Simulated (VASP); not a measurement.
# Rb3Al (I4/mmm) in VASP: single point with PBE

Aim: the single point of Rb3Al with PBE.

Program: VASP 6.6.1. These are calculated values, not measurements. Logs are shortened: lines on timing, memory, paths and dates and some standing lists are left out, and cuts for length are marked.

## (1) The cell of the first run

The structure is tetragonal, space group I4/mmm (No. 139). The conventional cell has a = 6.082 Å, b = 6.082 Å, c = 11.490 Å, α = 90.00°, β = 90.00°, γ = 90.00°. Rb (site symmetry -4m2) has 8 Rb at 4.18 to 4.30 Å and 4 Al at 4.18 Å within 5.5 Å. Within 5.5 Å of Rb (site symmetry 4/mmm) lie 8 Rb at 4.18 Å and 4 Al at 4.30 Å. Al (site symmetry 4/mmm) has 12 Rb at 4.18 to 4.30 Å within 5.5 Å.

## (2) Single point, PBE (In replaced by Al, lengths x 0.984, strained)

Input file INCAR:

```
SYSTEM = Rb3Al
PREC     = Accurate       ! precision mode
ENCUT    = 520            ! plane-wave cutoff, eV
EDIFF    = 1E-6           ! SCF threshold, eV
ISMEAR   = 0              ! smearing method
SIGMA    = 0.1            ! smearing width, eV
LREAL    = .FALSE.        ! projectors in reciprocal space
LASPH    = .TRUE.         ! aspherical terms in the spheres
NELM     = 100            ! most SCF steps
ALGO     = Normal         ! electronic algorithm
ISIF     = 2              ! what is computed and relaxed
LWAVE    = .FALSE.        ! write WAVECAR
LCHARG   = .FALSE.        ! write CHGCAR
GGA      = PE             ! functional
NBANDS   = 23             ! bands
```

Input file KPOINTS:

```
regular mesh
0
G
  10 10 10
  0 0 0
```

Input file POSCAR:

```
Rb3Al
1.0
   -3.0410632263      3.0410632263      5.7448028980
    3.0410632263     -3.0410632263      5.7448028980
    3.0410632263      3.0410632263     -5.7448028980
Rb Al
3 1
Direct
    0.7500000000      0.2500000000      0.5000000000
    0.2500000000      0.7500000000      0.5000000000
    0.5000000000      0.5000000000      0.0000000000
    0.0000000000      0.0000000000      0.0000000000
```

Potentials or basis: VASP PAW PBE potentials, release 64 (Rb_sv, Al).

Run with:

```sh
$ cat potpaw_PBE.64/Rb_sv/POTCAR potpaw_PBE.64/Al/POTCAR > POTCAR
$ mpirun -np 1 vasp_std > vasp.out
```

OUTCAR:

```text
SYSTEM = Rb3Al
   PREC = Accurate
   ENCUT = 520
   EDIFF = 1E-6
   ISMEAR = 0
   LREAL = .FALSE.
   LASPH = .TRUE.
   NELM = 100
   ISIF = 2
   GGA = PE

 ion  position               nearest neighbor table
   1  0.750  0.250  0.500-   3 4.18   4 4.18   3 4.18   4 4.18   3 4.18   4 4.18   3 4.18   4 4.18
                             2 4.30   2 4.30   2 4.30   2 4.30   2 5.74   2 5.74
   2  0.250  0.750  0.500-   4 4.18   3 4.18   3 4.18   4 4.18   3 4.18   4 4.18   4 4.18   3 4.18
                             1 4.30   1 4.30   1 4.30   1 4.30   1 5.74   1 5.74
   3  0.500  0.500  0.000-   2 4.18   1 4.18   1 4.18   2 4.18   1 4.18   2 4.18   2 4.18   1 4.18
                             4 4.30   4 4.30   4 4.30   4 4.30
   4  0.000  0.000  0.000-   1 4.18   2 4.18   1 4.18   2 4.18   1 4.18   2 4.18   1 4.18   2 4.18
                             3 4.30   3 4.30   3 4.30   3 4.30

  LATTYP: Found a body centered tetragonal cell.
 ALAT       =     6.0821264526
 C/A-ratio  =     1.8890770992

  Lattice vectors:

 A1 = (  -3.0410632263,   3.0410632263,   5.7448028980)
 A2 = (   3.0410632263,  -3.0410632263,   5.7448028980)
 A3 = (   3.0410632263,   3.0410632263,  -5.7448028980)

Analysis of symmetry for initial positions (statically):
=====================================================================
 Subroutine PRICEL returns:
 Original cell was already a primitive cell.

 Routine SETGRP: Setting up the symmetry group for a
 body centered tetragonal supercell.

 Subroutine GETGRP returns: Found 16 space group operations
 (whereof 16 operations were pure point group operations)
 out of a pool of 16 trial point group operations.

The static configuration has the point symmetry D_4h.

Analysis of symmetry for dynamics (positions and initial velocities):
=====================================================================
 Subroutine PRICEL returns:
 Original cell was already a primitive cell.

 Routine SETGRP: Setting up the symmetry group for a
 body centered tetragonal supercell.

 Subroutine GETGRP returns: Found 16 space group operations
 (whereof 16 operations were pure point group operations)
 out of a pool of 16 trial point group operations.

The dynamic configuration has the point symmetry D_4h.

 Subroutine INISYM returns: Found 16 space group operations
 (whereof 16 operations are pure point group operations),
 and found     1 'primitive' translations

----------------------------------------------------------------------------------------

                                     Primitive cell

  volume of cell :     212.5133

  direct lattice vectors                    reciprocal lattice vectors
    -3.041063226  3.041063226  5.744802898     0.000000000  0.164416180  0.087035188
     3.041063226 -3.041063226  5.744802898     0.164416180  0.000000000  0.087035188
     3.041063226  3.041063226 -5.744802898     0.164416180  0.164416180  0.000000000

  length of vectors
     7.176272809  7.176272809  7.176272809     0.186031729  0.186031729  0.232519592

  position of ions in fractional coordinates (direct lattice)
     0.750000000  0.250000000  0.500000000
     0.250000000  0.750000000  0.500000000
     0.500000000  0.500000000  0.000000000
     0.000000000  0.000000000  0.000000000

  ion indices of the primitive-cell ions
   primitive index   ion index
                 1           1
                 2           2
                 3           3
                 4           4

----------------------------------------------------------------------------------------

 KPOINTS: regular mesh

Automatic generation of k-mesh.
 Grid dimensions read from file:
 generate k-points for:   10   10   10

 Generating k-lattice:

  Cartesian coordinates                     Fractional coordinates (reciprocal lattice)
     0.000000000  0.016441618  0.008703519     0.100000000 -0.000000000  0.000000000
     0.016441618  0.000000000  0.008703519    -0.000000000  0.100000000  0.000000000
     0.016441618  0.016441618  0.000000000     0.000000000  0.000000000  0.100000000

  Length of vectors
     0.018603173  0.018603173  0.023251959

  Shift w.r.t. Gamma in fractional coordinates (k-lattice)
     0.000000000  0.000000000  0.000000000

 Subroutine IBZKPT returns following result:
 ===========================================

 Found    102 irreducible k-points:

 Following reciprocal coordinates:
            Coordinates               Weight
  0.000000  0.000000  0.000000      1.000000
  0.100000  0.000000  0.000000      8.000000
  0.200000  0.000000  0.000000      8.000000
  0.300000  0.000000  0.000000      8.000000
  0.400000  0.000000  0.000000      8.000000
  0.500000  0.000000  0.000000      4.000000
[... 16 lines left out ...]
  0.300000  0.300000  0.000000      8.000000
  0.400000  0.300000  0.000000     16.000000
 [... further k-points ...]
   k-points           NKPTS =    102   k-points in BZ     NKDIM =    102   number of bands    NBANDS=     23
   number of dos      NEDOS =    301   number of ions     NIONS =      4
   total plane-waves  NPLWV = 157464
   dimension x,y,z NGX =    54 NGY =   54 NGZ =   54
   dimension x,y,z NGXF=   108 NGYF=  108 NGZF=  108
   ions per type =               3   1
   NGX,Y,Z   is equivalent  to a cutoff of  12.51, 12.51, 12.51 a.u.
   NGXF,Y,Z  is equivalent  to a cutoff of  25.02, 25.02, 25.02 a.u.
 SYSTEM =  Rb3Al
   PREC   = accura    normal or accurate (medium, high low for compatibility)
   ISTART =      0    job   : 0-new  1-cont  2-samecut
   ICHARG =      2    charge: 1-file 2-atom 10-const
   ISPIN  =      1    spin polarized calculation?
   LNONCOLLINEAR =      F non collinear calculations
   LSORBIT =      F    spin-orbit coupling
   LASPH  =      T    aspherical Exc in radial PAW
   ENCUT  =  520.0 eV  38.22 Ry    6.18 a.u.  13.34 13.34 13.34*2*pi/ulx,y,z
   NELM   =    100;   NELMIN=  2; NELMDL= -5     # of ELM steps
   EDIFF  = 0.1E-05   stopping-criterion for ELM
   LREAL  =      F    real-space projection
   EDIFFG = 0.1E-04   stopping-criterion for IOM
   NSW    =      0    number of steps for IOM
   IBRION =     -1    ionic relax: 0-MD 1-quasi-New 2-CG
   NFREE  =      0    steps in history (QN), initial steepest desc. (CG)
   ISIF   =      2    stress and relaxation
   ISYM   =      2    0-nonsym 1-usesym 2-fastsym
   POTIM  = 0.5000    time-step for ionic-motion
   TEBEG  =    0.0;   TEEND  =   0.0 temperature during run
   PSTRESS=    0.0 pullay stress
   NELECT =      30.0000    total number of electrons
   NUPDOWN=      -1.0000    fix difference up-down
   EMIN   =  10.00;   EMAX   =-10.00  energy-range for DOS
   EFERMI =   0.00;   METHOD = LEGACY
   ISMEAR =     0;   SIGMA  =   0.10  broadening in eV -4-tet -1-fermi 0-gaus
   EFERMI_NEDOS =   21; number of points for ismear=-14 and -15
   IALGO  =     38    algorithm
   IMIX   =      4    mixing-type and parameters
     AMIX     =   0.40;   BMIX     =  1.00
     AMIX_MAG =   1.60;   BMIX_MAG =  1.00
  volume/ion in A,a.u.               =      53.13       358.53
  Fermi-wavevector in a.u.,A,eV,Ry     =   0.852419  1.610839  9.886246  0.726619
  Thomas-Fermi vector in A             =   1.968704
   LORBIT       =      0    0 simple, 1 ext, 2 COOP (PROOUT), +10 PAW based schemes
   GGA     = PE    functional components
   LHFCALC =     F    Hartree Fock is set to
   AEXX    =    0.0000 exact exchange contribution
   IVDW    =     0    specifies the selected vdW correction
   LEPSILON=     F    determine dielectric tensor
   LRPA    =     F    only Hartree local field effects (RPA)
 non-spin polarized calculation
 Gauss-broadening in eV      SIGMA  =   0.10
  energy-cutoff  :      520.00
  volume of cell :      212.51
 maximum number of plane-waves:      5745
 NGX is ok and might be reduce to    54
   NGX = 27   NGY = 27   NGZ = 27

 number of electron      30.0000000 magnetization

 Free energy of the ion-electron system (eV)
  ---------------------------------------------------
  ext. energy  EPLUGINS =         0.00000000
  ---------------------------------------------------
  free energy    TOTEN  =        -5.14988209 eV

  energy without entropy =       -5.11775265  energy(sigma->0) =       -5.13381737

 E-fermi :   1.0585     XC(G=0):  -6.7691

 val. band max:        1.0583641557   @ k =   0.2000   0.2000   0.1000
 cond. band min:       1.0589984108   @ k =  -0.4000   0.3000  -0.0000
 fundamental gap:      0.0006342551
 Fermi energy:         1.0585238399

 k-point     1 :       0.0000    0.0000    0.0000
  band No.  band energies     occupation
      1     -27.6505      2.00000
      2     -27.4072      2.00000
      3     -27.3864      2.00000
      4     -11.9129      2.00000
      5     -11.7286      2.00000
      6     -11.7286      2.00000
[... 15 lines left out ...]
     22       3.8297      0.00000
     23       3.8297      0.00000

 k-point     2 :       0.1000    0.0000    0.0000
  band No.  band energies     occupation
      1     -27.6503      2.00000
      2     -27.4068      2.00000
      3     -27.3869      2.00000
      4     -11.9125      2.00000
      5     -11.7342      2.00000
      6     -11.7321      2.00000
[... 15 lines left out ...]
     22       3.7218      0.00000
     23       3.8202      0.00000

 k-point     3 :       0.2000    0.0000    0.0000
  band No.  band energies     occupation
      1     -27.6499      2.00000
      2     -27.4056      2.00000
      3     -27.3886      2.00000
      4     -11.9110      2.00000
      5     -11.7458      2.00000
      6     -11.7393      2.00000
[... 15 lines left out ...]
     22       3.7210      0.00000
     23       3.8076      0.00000

 k-point     4 :       0.3000    0.0000    0.0000
  band No.  band energies     occupation
      1     -27.6495      2.00000
      2     -27.4035      2.00000
      3     -27.3911      2.00000
      4     -11.9077      2.00000
      5     -11.7565      2.00000
      6     -11.7461      2.00000
[... 15 lines left out ...]
     22       3.8237      0.00000
     23       4.1123      0.00000

 k-point     5 :       0.4000    0.0000    0.0000
  band No.  band energies     occupation
      1     -27.6491      2.00000
      2     -27.4008      2.00000
      3     -27.3942      2.00000
      4     -11.9042      2.00000
      5     -11.7629      2.00000
      6     -11.7505      2.00000
[... 15 lines left out ...]
     22       3.9760      0.00000
     23       4.5383      0.00000

 k-point     6 :       0.5000    0.0000    0.0000
  band No.  band energies     occupation
      1     -27.6489      2.00000
      2     -27.3978      2.00000
      3     -27.3973      2.00000
      4     -11.9026      2.00000
      5     -11.7647      2.00000
      6     -11.7520      2.00000
[... 15 lines left out ...]
     22       4.1799      0.00000
     23       4.5687      0.00000

 k-point     7 :       0.1000    0.1000    0.0000
  band No.  band energies     occupation
      1     -27.6501      2.00000
      2     -27.4065      2.00000
      3     -27.3875      2.00000
      4     -11.9103      2.00000
      5     -11.7424      2.00000
      6     -11.7396      2.00000
[... 353 lines left out ...]
     22       4.2273      0.00000
     23       4.5880      0.00000

 k-point    21 :      -0.3000    0.2000    0.0000
  band No.  band energies     occupation
      1     -27.6494      2.00000
      2     -27.4023      2.00000
      3     -27.3923      2.00000
      4     -11.9229      2.00000
      5     -11.7635      2.00000
      6     -11.7326      2.00000
[... 15 lines left out ...]
     22       4.1844      0.00000
     23       4.2341      0.00000

 k-point    22 :      -0.2000    0.2000    0.0000
  band No.  band energies     occupation
      1     -27.6497      2.00000
      2     -27.4040      2.00000
      3     -27.3903      2.00000
      4     -11.9208      2.00000
      5     -11.7533      2.00000
      6     -11.7292      2.00000
[... 15 lines left out ...]
     22       3.8612      0.00000
     23       4.1069      0.00000

 k-point    23 :       0.3000    0.3000    0.0000
  band No.  band energies     occupation
      1     -27.6486      2.00000
      2     -27.4014      2.00000
      3     -27.3939      2.00000
      4     -11.9137      2.00000
      5     -11.7816      2.00000
      6     -11.7502      2.00000
[... 15 lines left out ...]
     22       4.2639      0.00000
     23       4.4688      0.00000

 k-point    24 :       0.4000    0.3000    0.0000
  band No.  band energies     occupation
      1     -27.6485      2.00000
      2     -27.3997      2.00000
      3     -27.3957      2.00000
      4     -11.9210      2.00000
      5     -11.7868      2.00000
      6     -11.7421      2.00000
[... 15 lines left out ...]
     22       4.4341      0.00000
     23       4.6573      0.00000

 [... further k-points ...]

------------------------ aborting loop because EDIFF is reached ----------------------------------------

  FORCE on cell =-STRESS in cart. coord.  units (eV):
  Direction    XX          YY          ZZ          XY          YZ          ZX
  --------------------------------------------------------------------------------------
  -------------------------------------------------------------------------------------
  Total        0.2731804      0.2731804      0.3230953      0.0000000      0.0000000      0.0000000
  in kB        2.0595581      2.0595581      2.4358765      0.0000000      0.0000000      0.0000000
  external PRESSURE =       2.1849976 kB  Pullay stress =       0.0000000 kB

 VOLUME and BASIS-vectors are now :
 -----------------------------------------------------------------------------
  energy-cutoff  :      520.00
  volume of cell :      212.51
      direct lattice vectors                 reciprocal lattice vectors
    -3.041063226  3.041063226  5.744802898     0.000000000  0.164416180  0.087035188
     3.041063226 -3.041063226  5.744802898     0.164416180  0.000000000  0.087035188
     3.041063226  3.041063226 -5.744802898     0.164416180  0.164416180  0.000000000

 POSITION                                       TOTAL-FORCE (eV/Angst)
 -----------------------------------------------------------------------------------
      0.00000      3.04106      2.87240        -0.000000      0.000000     -0.000000
      3.04106      0.00000      2.87240         0.000000     -0.000000     -0.000000
      0.00000      0.00000      5.74480         0.000000      0.000000      0.000000
      0.00000      0.00000      0.00000         0.000000      0.000000      0.000000
 -----------------------------------------------------------------------------------
    total drift:                                0.000000      0.000000      0.000000

  FREE ENERGIE OF THE ION-ELECTRON SYSTEM (eV)
  ---------------------------------------------------
  free  energy   TOTEN  =        -5.1498820876 eV

  energy  without entropy=       -5.1177526480  energy(sigma->0) =       -5.13381737
```

It took 9.2 min on 1 thread of AMD EPYC 7R13 (Zen 3), shared host; peak memory 0.64 GiB.

What came out:

```
Free energy            : -5.1499 eV
Pressure               : 0.2 GPa
Band gap on the k mesh : zero (bands 15 and 16 overlap by 0.84 eV)
```

Levels at points of the mesh, in eV from the Fermi level:
| k point | band 12 | band 13 | band 14 | band 15 | band 16 | band 17 | band 18 | band 19 |
| --- | --- | --- | --- | --- | --- | --- | --- | --- |
| (0.00, 0.00, 0.00) | -12.47 | -4.48 | -0.19 | 0.07 | 0.37 | 0.37 | 1.61 | 2.19 |
| (0.50, 0.00, 0.00) | -12.47 | -4.10 | -1.23 | -0.15 | 0.31 | 1.05 | 1.83 | 2.29 |
| (0.50, 0.50, 0.00) | -12.46 | -4.04 | -0.78 | 0.01 | 0.12 | 0.59 | 0.77 | 2.46 |
| (0.50, 0.50, 0.50) | -12.49 | -4.17 | -1.37 | 0.43 | 0.57 | 0.57 | 1.21 | 2.41 |

Caveat: the cell differs from its parent crystal (In replaced by Al, lengths x 0.984, strained).
